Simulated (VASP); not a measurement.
# Li$_{2}$ZrN$_{2}$ (database structure), PBE single-point calculation: VASP's output and the unnamed code's

POSCAR

```
Li Zr N
 1.0000000000000000
     3.2789733531788738    0.0000000000000000    0.0000000000000000
    -1.6394866765894369    2.8396742221851485   -0.0000000000000000
     0.0000000000000000   -0.0000000000000000    5.4279173652502237
 Li  Zr  N
   2   1   2
Cartesian
  1.6394866765894367  0.9465580740617161  2.0850598003207175
 -0.0000000000000000  1.8931161481234322  3.3428575649295058
  0.0000000000000000  0.0000000000000000 -0.0000000000000000
  1.6394866765894367  0.9465580740617161  4.2172129051025227
 -0.0000000000000000  1.8931161481234322  1.2107044601477019
```

VASP ran with the recommended PBE PAW datasets (28 valence electrons in the cell).

From OUTCAR

```
k-points           NKPTS =    100   k-points in BZ     NKDIM =    100   number of bands    NBANDS=     22

   NELECT =      28.0000    total number of electrons

   dimension x,y,z NGX =    24 NGY =   24 NGZ =   40
   dimension x,y,z NGXF=    48 NGYF=   48 NGZF=   80

  energy-cutoff  :      520.00
  volume of cell :       50.54
      direct lattice vectors                 reciprocal lattice vectors
     3.278973353  0.000000000  0.000000000     0.304973506  0.176076536  0.000000000
    -1.639486677  2.839674222  0.000000000     0.000000000  0.352153072  0.000000000
     0.000000000  0.000000000  5.427917365     0.000000000  0.000000000  0.184232724

 k-points in reciprocal lattice and weights: KPOINTS created by Atomic Simulation Env
   0.00000000  0.00000000  0.00000000       0.001
   0.08333333  0.00000000  0.00000000       0.007
   0.16666667  0.00000000  0.00000000       0.007
   0.25000000  0.00000000  0.00000000       0.007
   0.33333333  0.00000000  0.00000000       0.007
   0.41666667 -0.00000000  0.00000000       0.007
   0.50000000  0.00000000  0.00000000       0.003
   0.08333333  0.08333333  0.00000000       0.007
   ...

 E-fermi :   6.6207

 k-point     1 :       0.0000    0.0000    0.0000
  band No.  band energies     occupation
      1     -41.8439      2.00000
      2     -38.2428      2.00000
      3     -38.0605      2.00000
      4     -20.0856      2.00000
      5     -19.5744      2.00000
      6     -19.5744      2.00000
      7      -7.3045      2.00000
      8      -5.7407      2.00000
      9       1.6064      2.00000
     10       3.3803      2.00000
     11       3.3803      2.00000
     12       5.7606      2.00000
     13       6.1460      2.00000
     14       6.1460      2.00000
     15       9.1120      0.00000
     16       9.1120      0.00000
     17       9.7801      0.00000
     18      11.1033      0.00000
     19      12.8835      0.00000
     20      12.8835      0.00000
     21      13.8654      0.00000
     22      15.3547      0.00000

 k-point     2 :       0.0833    0.0000    0.0000
  band No.  band energies     occupation
      1     -41.8384      2.00000
      2     -38.2395      2.00000
      3     -38.0628      2.00000
      4     -20.0733      2.00000
      5     -19.6314      2.00000
      6     -19.5857      2.00000
      7      -7.2119      2.00000
      8      -5.7936      2.00000
      9       1.7165      2.00000
     10       3.2895      2.00000
     11       3.4409      2.00000
     12       5.6874      2.00000
     13       5.8310      2.00000
     14       5.9590      2.00000
     15       9.0955      0.00000
     16       9.3382      0.00000
     17       9.8654      0.00000
     18      11.3102      0.00000
     19      12.7496      0.00000
     20      12.8655      0.00000
     21      14.3750      0.00000
     22      15.3023      0.00000

 k-point     3 :       0.1667    0.0000    0.0000
  band No.  band energies     occupation
      1     -41.8233      2.00000
      2     -38.2303      2.00000
      3     -38.0695      2.00000
      4     -20.0398      2.00000
      5     -19.7836      2.00000
      6     -19.6164      2.00000
      7      -6.9645      2.00000
      8      -5.9300      2.00000
      9       2.0239      2.00000
     10       3.1258      2.00000
     11       3.5902      2.00000
     12       4.7040      2.00000
     13       5.5722      2.00000
     14       5.8848      2.00000
     15       8.9027      0.00000
     16       9.8277      0.00000
     17      10.1239      0.00000
     18      11.7725      0.00000
     19      12.7631      0.00000
     20      12.9170      0.00000
     21      15.0206      0.00000
     22      15.7083      0.00000

 k-point     4 :       0.2500    0.0000    0.0000
  band No.  band energies     occupation
      1     -41.8025      2.00000
      2     -38.2161      2.00000
      3     -38.0801      2.00000
      4     -20.0070      2.00000
      5     -19.9705      2.00000
      6     -19.6579      2.00000
      7      -6.6688      2.00000
      8      -6.0654      2.00000
      9       2.4130      2.00000
     10       3.0611      2.00000
     11       3.6991      2.00000
     12       3.7350      2.00000
     13       5.2339      2.00000
     14       5.7174      2.00000
     15       8.6061      0.00000
     16      10.3365      0.00000
     17      10.4848      0.00000
     18      12.1669      0.00000
     19      13.1834      0.00000
     20      13.1915      0.00000
     21      15.1265      0.00000
     22      16.7428      0.00000

 ...

  Total        0.5132266      0.5132266      0.6277309      0.0000000      0.0000000      0.0000000
  in kB       16.2697224     16.2697224     19.8996045      0.0000000      0.0000000      0.0000000
  external PRESSURE =      17.4796831 kB  Pullay stress =       0.0000000 kB

 POSITION                                       TOTAL-FORCE (eV/Angst)
 -----------------------------------------------------------------------------------
      1.63949      0.94656      2.08506         0.000000      0.000000     -0.032486
      0.00000      1.89312      3.34286        -0.000000      0.000000      0.032486
      0.00000      0.00000      0.00000         0.000000      0.000000     -0.000000
      1.63949      0.94656      4.21721         0.000000     -0.000000     -0.090644
      0.00000      1.89312      1.21070        -0.000000      0.000000      0.090644
 -----------------------------------------------------------------------------------
    total drift:                               -0.000000     -0.000000     -0.000000

  FREE ENERGIE OF THE ION-ELECTRON SYSTEM (eV)
  ---------------------------------------------------
  free  energy   TOTEN  =       -34.7936398367 eV

  energy  without entropy=      -34.7936398367  energy(sigma->0) =      -34.79363984
```

Datasets and cutoffs are each program's own. VASP's cell holds 28 valence electrons and the unnamed code's 28. The unnamed code's stress includes a Pulay correction; VASP's doesn't.

Question: What does the unnamed code give for the same cell and level of theory?

Answer: gap between bands v and c 1.74 eV; least direct gap 2.41 eV; pressure 1.6 GPa; largest force 0.08 eV/Å.

The unnamed code printed

```
SCF 1 converged in 6 iterations: F = -5366.907022 eV  dr2 = 1.74e-9
  greatest PAW one-centre occupation: 1.000 electrons in one spin orbital (limit 2), on the Li atom at site 1 (counted from 0), in its partial waves of l = 0
NSCF: frozen V_eff on 7 k-points
SCF converged after 6 iterations
Free energy (F): -5366.907022 eV
Harris-Foulkes:  -5366.907022 eV  (|F-HF|=5.48e-10)
Internal energy: -5366.907022 eV  (E = F + TS)
E sigma→0 (E₀):  -5366.907022 eV
Fermi energy:    10.480788 eV
--- Per-component energies (eV) ---
  E_band       = -237.426362
  E_kinetic    = 643.161983
  E_local      = -1318.132335  (includes V_loc(G=0)·N_el)
  E_nonlocal   = 101.200101
  E_hartree    = 427.498280
  E_xc         = -307.452705
  E_vxc        = -376.824156  (∫ρ·V_xc dr)
  E_paw        = -3249.023505  (= ΣΔE_a)
  E_vpaw       = -141.827818  (= ΣTr[D̂ρ^β])
  E_aug_tail   = 0.000237  (compensation charges beyond the density's cutoff)
  E_ewald      = -1664.159077
  E_smearing   = -0.000000  (= −TS)
  E_closure    = 0.000000  (closes the sum)
  Σ components = -5366.907022   (vs F -5366.907022, Δ=0.00e0)
--- Forces (eV/Å), atoms counted from 1 ---
  atom   1  Li     0.00000000     0.00000000    -0.03759210
  atom   2  Li    -0.00000000    -0.00000000     0.03759210
  atom   3  Zr     0.00000000    -0.00000000     0.00000000
  atom   4  N      0.00000000     0.00000000    -0.08071455
  atom   5  N      0.00000000    -0.00000000     0.08071455
  max |Σ_I F_I| component: 5.25e-31 eV/Å
--- Stress (GPa, compression-positive) ---
        1.529224       0.000000       0.000000
        0.000000       1.529224       0.000000
        0.000000       0.000000       1.853534
  P = ⅓ Tr σ = 1.6373 GPa (16.373 kbar)
--- Band table (eV; the first three rows and the last of 100) ---
  k-point 0: bands = ["-38.3689", "-34.7395", "-34.5575", "-16.6109", "-16.1032", "-16.1032", "-3.8400", "-2.2744", "5.0698", "6.8456", "6.8456", "9.2284", "9.6137", "9.6137", "12.5803", "12.5803", "13.2478", "14.5601", "16.3508"]
  k-point 1: bands = ["-38.3688", "-34.7400", "-34.5571", "-16.6109", "-16.1032", "-16.1032", "-3.8214", "-2.3122", "5.2514", "6.8638", "6.8638", "8.8705", "9.5612", "9.5612", "12.5615", "12.5615", "13.3954", "14.8274", "16.4961"]
  k-point 2: bands = ["-38.3687", "-34.7409", "-34.5563", "-16.6108", "-16.1032", "-16.1032", "-3.7815", "-2.3894", "5.7203", "6.9017", "6.9017", "8.1082", "9.4579", "9.4579", "12.5238", "12.5238", "13.6496", "15.5188", "16.8143"]
  k-point 99: bands = ["-38.2748", "-34.6404", "-34.6404", "-16.6510", "-16.6510", "-16.3989", "-2.6719", "-2.6719", "6.4328", "6.4328", "6.8651", "7.4276", "7.6745", "7.6745", "13.2339", "13.7287", "13.7287", "15.5695", "17.6212"]
```

Run time: the PBE single point behind this (5 atoms in its input) took 65 s on one MPI rank of Intel Xeon Platinum 8488C. Launch command: `mpirun -np 1 vasp_std`. The host was shared with other jobs, which can slow a run.
